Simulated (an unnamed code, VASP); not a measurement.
**Cross-check of VBiO4 between VASP and the unnamed code**

One calculation is typed for both programs; each brings its own data sets. How far apart do they land? The cell is taken from a series of runs on this material, whose earlier steps may have relaxed, scaled, displaced or heated it; both programs get it as it stands.

Calculated with the unnamed code; plane waves, with VASP 6.6.1 beside it; HSE06.

## 1. The structure

It takes space group I4_1/a (No. 88, tetragonal). Conventional cell: a = 5.122 Å, b = 5.122 Å, c = 11.592 Å, α = 90.00°, β = 90.00°, γ = 90.00°. V has 4 O at 1.73 Å nearest. Bi has 8 O at 2.42 to 2.47 Å nearest. O has 1 V at 1.73 Å and 2 Bi at 2.42 to 2.47 Å nearest. Farther neighbours and most contacts between anions are not listed.

## 2. The unnamed code: single point, HSE06

The unnamed code runs on its PAW soft_1 files.

With cell and atoms fixed, the geometry can't cause a difference; cores, projectors, grids and the points listed under the comparison can.

Input file input.yaml:

```yaml
crystal:
  lattice:
    - [-2.56105292, 2.56105292, 5.7960647]
    - [2.56105292, -2.56105292, 5.7960647]
    - [2.56105292, 2.56105292, -5.7960647]
  atoms:
    - { symbol: V, position: [0.5, 0.5, 0.0] }
    - { symbol: V, position: [0.25, 0.75, 0.5] }
    - { symbol: Bi, position: [0.0, 0.0, 0.0] }
    - { symbol: Bi, position: [0.75, 0.25, 0.5] }
    - { symbol: O, position: [0.17085109, 0.56190276, 0.89100626] }
    - { symbol: O, position: [0.31190276, 0.9208965, 0.89105167] }
    - { symbol: O, position: [0.02984483, 0.42085109, 0.10894833] }
    - { symbol: O, position: [0.6708965, 0.27984483, 0.10899374] }
    - { symbol: O, position: [0.0791035, 0.97015517, 0.39100626] }
    - { symbol: O, position: [0.72015517, 0.82914891, 0.39105167] }
    - { symbol: O, position: [0.57914891, 0.68809724, 0.60899374] }
    - { symbol: O, position: [0.43809724, 0.3291035, 0.60894833] }
kpoints:
  mp_grid: { grid: [4, 4, 4] }
  band_path:
    path:
      - [0.0, 0.0, 0.0]
      - [0.0, 0.0, 0.5]
      - [0.25, 0.25, 0.25]
      - [0.0, 0.5, 0.0]
      - [0.5, 0.5, -0.5]
      - [0.29881021, 0.70118979, -0.29881021]
      - [-0.29881021, 0.29881021, 0.29881021]
      - [-0.09762042, 0.09762042, 0.5]
      - [0.0, 0.0, 0.35]
      - [0.1666666667, -0.1666666667, -0.3333333333]
      - [-0.239048168, 0.239048168, 0.239048168]
    npoints: 1
hamiltonian:
  xc: hse06
  pseudopotentials: { kind: paw, paw: { folder: soft_1 } }
scf:
  occupations: { method: fixed }
  n_extra_bands: 8
output:
  eigenvalues: true
```

Started as:

```console
$ dft run input.yaml --threads 2 --pin off --max-ram 92160MiB --backend cuda --events-out ev --progress --plain --runs-dir out --devices 1 --max-vram 13GiB
```

Numbers of over 12 decimals in the logs are rounded to 6 here.

The log of the run:

```text
scf.n_extra_bands = 8 over 52 filled bands (N_el = 104.0): the run solves 60 bands
GPUs: using 1 of 1 available (devices: 1).
Engine: dft, x86_64-unknown-linux-gnu
Pseudopotentials: kind: paw
Pseudopotential: V, paw, valence charge 13, recommended cutoff 420 eV (normal), soft_1/V.paw
Pseudopotential: Bi, paw, valence charge 15, recommended cutoff 420 eV (normal), soft_1/Bi.paw
Pseudopotential: O, paw, valence charge 6, recommended cutoff 420 eV (normal), soft_1/O.paw
Functional definition: HSE06
  parameter a = 0.25
  parameter omega = 0.11/bohr
  exchange = pbe_x - a*pbe_x_sr(omega) + a*exact_x_sr(omega)
  correlation = pbe_c
davidson cushion auto → on  (no smearing: the cushion is to keep the highest requested band from converging to the state above it; pin scf.eigensolver.cushion to override)
device memory: the entry about to start is reckoned to put 2.9 GiB on a device that reports 49.4 GiB free (of which the cap on the GPU budget leaves the run 13.0 GiB)
GPU FFT provider: cuFFT
GPU libraries: cuBLAS 13.8.2, cuFFT 12.4.0, cuSOLVER 12.3.4
Crystal: 12 atoms, lattice volume = 152.065 Å³
Basis set: ecut = 420 eV, 2995 PW (Γ)
Bands: 60, of which v1, the nominal top of the filled ones, is band 52 counted from 1 (51 counted from 0)
Symmetry: 8 space group operations
Space group: I41/a (ITA 88), of the structure as read, at distance tolerance 5.3e-5 Å
k-points: 14 of 64
Non-local potential: V, projectors of the file, l = 0: 3, l = 1: 2, l = 2: 3, l = 3: 1
Non-local potential: Bi, projectors of the file, l = 0: 2, l = 1: 2, l = 2: 2, l = 3: 1
Non-local potential: O, projectors of the file, l = 0: 2, l = 1: 2, l = 2: 1
PAW form: soft (Blöchl's): semilocal exchange-correlation on the pseudo side does not see the compensation charge
PAW frozen core: V, regenerated for the run's functional, and the local potential with it (the file was generated under x = pbe(κ = 0.804, μ = 0.219515), c = pbe(β = 0.066725))
PAW frozen core: Bi, regenerated for the run's functional, and the local potential with it (the file was generated under x = pbe(κ = 0.804, μ = 0.219515), c = pbe(β = 0.066725))
PAW frozen core: O, regenerated for the run's functional, and the local potential with it (the file was generated under x = pbe(κ = 0.804, μ = 0.219515), c = pbe(β = 0.066725))
PAW one-centre angular grid: V, 590 points (default); XC on 64 Gauss nodes
PAW one-centre angular grid: Bi, 590 points (default); XC on 64 Gauss nodes
PAW one-centre angular grid: O, 110 points (default); XC on 96 Gauss nodes
Initial density: superposition of atomic densities (chi_scale 0.1, normalization cell, long waves kept (reshape's long-wave potential 0.01 eV rms))
Initial wavefunctions: pseudopotential atomic-orbital guess
GPU buffer pool allocated for 110592 grid points (all kernels)
GPU transforms: local potential and band sums: pruned to the plane-wave sphere, on 45×45×45
Functional: x = pbe(κ = 0.804, μ = 0.219515), c = pbe(β = 0.066725), warm-up for x = pbe(κ = 0.804, μ = 0.219515) + 0.25 (exact − pbe) at short range (hse, ω = 0.207870 Å⁻¹), c = pbe(β = 0.066725); HSE06 as pw.x's `hse` composes it (authors' and Libxc's form: `xc: wpbeh`)
SCF iter   1: F=—  HF=-35169.109350 eV  |F-HF|=—  |Δ(HF+E_count)|=         —  Δρ=7.80e-2  dr2=1.63e1  ethr=1.00e-1  ⟨swp⟩=4.0  Hψ=2581  notcnv=0
preconditioner: auto → none  [insulator: Δε(μ)=1.403 eV  Ē_g=12.583 eV  n_scr=36 (ndim 8)  ℏωp=28.2 eV  f_vac=0.000]
SCF iter   2: F=—  HF=-35174.285857 eV  |F-HF|=—  |Δ(HF+E_count)|=    5.18e0  Δρ=1.35e-1  dr2=4.18e1  ethr=1.57e-2  ⟨swp⟩=4.0  Hψ=2431  notcnv=0  recentre
SCF iter   3: F=—  HF=-35166.616510 eV  |F-HF|=—  |Δ(HF+E_count)|=    7.67e0  Δρ=3.52e-2  dr2=2.05e0  ethr=1.57e-2  ⟨swp⟩=4.0  Hψ=2175  notcnv=0
iter 4 solved again at ethr=1.06e-4 eV; its pass at ethr=1.98e-3 eV (dr2=1.11e-1 eV) is discarded
SCF iter   4: F=—  HF=-35166.461454 eV  |F-HF|=—  |Δ(HF+E_count)|=   1.55e-1  Δρ=1.27e-2  dr2=1.09e-1  ethr=1.06e-4  ⟨swp⟩=3.8  Hψ=3837  notcnv=0
SCF iter   5: F=—  HF=-35166.515997 eV  |F-HF|=—  |Δ(HF+E_count)|=   5.45e-2  Δρ=4.05e-3  dr2=1.46e-2  ethr=1.04e-4  ⟨swp⟩=3.0  Hψ=2181  notcnv=0
SCF iter   6: F=—  HF=-35166.519746 eV  |F-HF|=—  |Δ(HF+E_count)|=   3.75e-3  Δρ=3.96e-3  dr2=2.98e-2  ethr=1.41e-5  ⟨swp⟩=4.0  Hψ=2439  notcnv=0
SCF iter   7: F=—  HF=-35166.516753 eV  |F-HF|=—  |Δ(HF+E_count)|=   2.99e-3  Δρ=1.78e-3  dr2=5.94e-3  ethr=1.41e-5  ⟨swp⟩=2.2  Hψ=1856  notcnv=0
SCF iter   8: F=-35166.515819 eV  HF=-35166.516104 eV  |F-HF|=2.86e-4  |Δ(HF+E_count)|=   6.49e-4  Δρ=3.84e-4  dr2=2.92e-4  ethr=5.71e-6  ⟨swp⟩=3.0  Hψ=1958  notcnv=0
SCF 1 stopped early in 8 iterations: F = -35166.515819 eV  dr2 = 2.92e-4
  greatest PAW one-centre occupation: 1.000 electrons in one spin orbital (limit 2), on the V atom at site 1 (counted from 0), in its partial waves of l = 0
device memory: the entry about to start is reckoned to put 3.7 GiB (of the 3.8 GiB reckoned in all, the device holds 0.1 GiB already) on a device that reports 49.3 GiB free (of which the cap on the GPU budget leaves the run 13.0 GiB)
GPU FFT provider: cuFFT
GPU libraries: cuBLAS 13.8.2, cuFFT 12.4.0, cuSOLVER 12.3.4
Initial density: handed on by an earlier stage of this run
Initial wavefunctions: those handed on with the density
GPU buffer pool allocated for 110592 grid points (all kernels)
GPU transforms: local potential and band sums: pruned to the plane-wave sphere, on 45×45×45
Functional: x = pbe(κ = 0.804, μ = 0.219515) + 0.25 (exact − pbe) at short range (hse, ω = 0.207870 Å⁻¹), c = pbe(β = 0.066725); HSE06 as pw.x's `hse` composes it (authors' and Libxc's form: `xc: wpbeh`)
Exchange kernel: α = 0.2500, screened, ω = 0.2079 Å⁻¹, Wigner–Seitz truncation, v(0) = 1046.0974 eV·Å³, q-mesh 4×4×4, nearest image of the exchange supercell L = 20.49 Å, pair-density grid 32×32×32, without the augmentation charges, whose exchange is taken in its separable form by FFT convolution over the k-point mesh (sized by the pseudopotential files, 36×40×30 at the most), smooth part of the exact exchange by density-matrix convolution in up to 5.15 GiB of GPU memory as planned if the GPU has room (build and FFT work areas not counted)
Frozen-core exchange: fock
SCF iter   1: F=—  HF=-35168.595649 eV  |F-HF|=—  |Δ(HF+E_count)|=         —  Δρ=3.67e-2  dr2=3.00e0  ethr=2.80e-6  ⟨swp⟩=8.0  Hψ=4700  notcnv=0
preconditioner: auto → none  [insulator: Δε(μ)=4.016 eV  Ē_g=16.059 eV  n_scr=36 (ndim 8)  ℏωp=28.2 eV  f_vac=0.028]
[...]
SCF iter   3: F=—  HF=-35168.140484 eV  |F-HF|=—  |Δ(HF+E_count)|=   7.07e-2  Δρ=3.53e-3  dr2=2.35e-2  ethr=2.80e-6  ⟨swp⟩=4.1  Hψ=3135  notcnv=0
SCF iter   4: F=—  HF=-35168.135352 eV  |F-HF|=—  |Δ(HF+E_count)|=   5.13e-3  Δρ=5.51e-4  dr2=7.92e-4  ethr=2.80e-6  ⟨swp⟩=4.0  Hψ=2595  notcnv=0
SCF iter   5: F=—  HF=-35168.138772 eV  |F-HF|=—  |Δ(HF+E_count)|=   3.42e-3  Δρ=1.35e-3  dr2=3.25e-3  ethr=2.07e-7  ⟨swp⟩=4.0  Hψ=2821  notcnv=0
SCF iter   6: F=—  HF=-35168.138218 eV  |F-HF|=—  |Δ(HF+E_count)|=   5.54e-4  Δρ=2.64e-4  dr2=1.63e-4  ethr=2.07e-7  ⟨swp⟩=4.0  Hψ=2953  notcnv=0
SCF iter   7: F=-35168.138193 eV  HF=-35168.138195 eV  |F-HF|=2.13e-6  |Δ(HF+E_count)|=   2.26e-5  Δρ=4.32e-5  dr2=1.90e-5  ethr=1.10e-7  ⟨swp⟩=2.0  Hψ=1848  notcnv=0
SCF 2 stopped early in 7 iterations: F = -35168.138193 eV  dr2 = 1.90e-5
hybrid outer 1: dexx = +8.042e-2 eV, tail = 2.98e-4 eV
GPU FFT provider: cuFFT
GPU libraries: cuBLAS 13.8.2, cuFFT 12.4.0, cuSOLVER 12.3.4
GPU buffer pool allocated for 110592 grid points (all kernels)
GPU transforms: local potential and band sums: pruned to the plane-wave sphere, on 45×45×45
Exchange kernel: α = 0.2500, screened, ω = 0.2079 Å⁻¹, Wigner–Seitz truncation, v(0) = 1046.0974 eV·Å³, q-mesh 4×4×4, nearest image of the exchange supercell L = 20.49 Å, pair-density grid 32×32×32, without the augmentation charges, whose exchange is taken in its separable form by FFT convolution over the k-point mesh (sized by the pseudopotential files, 36×40×30 at the most), smooth part of the exact exchange by density-matrix convolution in up to 5.15 GiB of GPU memory as planned if the GPU has room (build and FFT work areas not counted)
Frozen-core exchange: fock
SCF iter   1: F=—  HF=-35168.136830 eV  |F-HF|=—  |Δ(HF+E_count)|=         —  Δρ=2.60e-4  dr2=1.35e-4  ethr=1.43e-6  ⟨swp⟩=3.0  Hψ=1979  notcnv=0
preconditioner: auto → none  [insulator: Δε(μ)=3.343 eV  Ē_g=15.472 eV  n_scr=36 (ndim 8)  ℏωp=28.2 eV  f_vac=0.030]
iter 2 solved again at ethr=1.27e-9 eV; its pass at ethr=1.24e-7 eV (dr2=1.32e-6 eV) is discarded
SCF iter   2: F=—  HF=-35168.136811 eV  |F-HF|=—  |Δ(HF+E_count)|=   1.88e-5  Δρ=4.06e-5  dr2=2.47e-6  ethr=1.27e-9  ⟨swp⟩=4.1  Hψ=4706  notcnv=0
SCF iter   3: F=—  HF=-35168.136819 eV  |F-HF|=—  |Δ(HF+E_count)|=   7.78e-6  Δρ=3.40e-5  dr2=1.99e-6  ethr=1.16e-9  ⟨swp⟩=5.6  Hψ=2590  notcnv=0  defer=2
SCF iter   4: F=-35168.136819 eV  HF=-35168.136819 eV  |F-HF|=3.16e-8  |Δ(HF+E_count)|=   3.44e-7  Δρ=6.51e-6  dr2=9.21e-8  ethr=1.16e-9  ⟨swp⟩=3.1  Hψ=1972  notcnv=0
SCF 3 converged in 4 iterations: F = -35168.136819 eV  dr2 = 9.21e-8
hybrid outer 2: dexx = +9.921e-6 eV, tail = 3.09e-7 eV, Δε = 3.07e-3 eV (about 1.12e-4 eV left of the loop's levels)
the search or the solves at the SCF's close seem to have found levels that the self-consistency loop had missed (the run counts 2). By its estimate they hold under 1e-12 electrons; where the run keeps them, the occupations were computed again with them
device memory: the entry about to start is reckoned to put 1.4 GiB on a device that reports 46.6 GiB free (of which the cap on the GPU budget leaves the run 13.0 GiB)
NSCF: frozen V_eff on 11 k-points
hybrid SCF converged: 2 outer / 11 inner (+8 warm-up), last move |dexx| = 9.92e-6 eV, tail = 3.09e-7 eV
Stability not checked: this state was not tested for a lower state beside it, because the functional holds exact exchange (a hybrid, or Hartree-Fock), whose exchange loop this test does not read (fock_operator; see scf.lower_state_search)
Free energy (F): -35168.136820 eV
Frozen-core exchange: fock
Harris-Foulkes:  -35168.136820 eV  (|F-HF|=3.16e-8)
Internal energy: -35168.136820 eV  (E = F + TS)
E sigma→0 (E₀):  -35168.136820 eV
Fermi energy:    8.040617 eV
--- Per-component energies (eV) ---
  E_band       = -893.962707
  E_kinetic    = 2438.154549
  E_local      = -7636.593577  (includes V_loc(G=0)·N_el)
  E_nonlocal   = 1375.393515
  E_hartree    = 2880.658343
  E_xc         = -891.430802
  E_vxc        = -1026.514406  (∫ρ·V_xc dr)
  E_exx        = -315.919880  (= α·E_x^exact, valence–valence)
  E_paw        = -24767.542593  (= ΣΔE_a)
  E_vpaw       = -1173.889065  (= ΣTr[D̂ρ^β])
  E_aug_tail   = 0.008491  (compensation charges beyond the density's cutoff)
  E_ewald      = -8250.592868
  E_core_change = -0.272000  (= ΣΔE_core)
  E_smearing   = -0.000000  (= −TS)
  E_closure    = -0.000000  (closes the sum)
  Σ components = -35168.136820   (vs F -35168.136820, Δ=0.00e0)
--- Band table (eV; the first three rows and the last of 14) ---
  k-point 0: bands = [... 48 lower, 7.0598, 7.0598, 7.0688, 7.4216, 11.6088, 12.0832, 12.4449, 12.7202, ... 4 higher]
  k-point 1: bands = [... 48 lower, 6.6936, 6.7275, 7.1735, 8.0157, 11.7753, 11.8713, 12.0025, 12.3688, ... 4 higher]
  k-point 2: bands = [... 48 lower, 6.8165, 6.8165, 7.7701, 7.7701, 12.0565, 12.0565, 12.2688, 12.2688, ... 4 higher]
  k-point 13: bands = [... 48 lower, 6.9283, 6.9283, 6.9895, 6.9895, 12.2379, 12.2379, 12.3010, 12.3010, ... 4 higher]
```

Wall time 81 s (1 × NVIDIA H100 80GB HBM3 (shared by up to 6 runs) with 2 threads of AMD EPYC 7R13 (Zen 3), shared host); peak memory 1.9 GiB.

(Continued in part 2 of 2.)

[Lines on the potential files, build, host, timing and source positions are cut from VASP's logs without a mark.]

[Logs are printed without paths, hosts, clocks, repeated set-up lines and the standing remarks that a program may print on its own settings, such as how far it seeks lower states.]

[Hosts, paths, dates, database ids (printed as entryN), source tags and the programs' standing remarks are cut or masked in the printed files.]

[VASP runs that did not converge can be left out without a line of their own.]
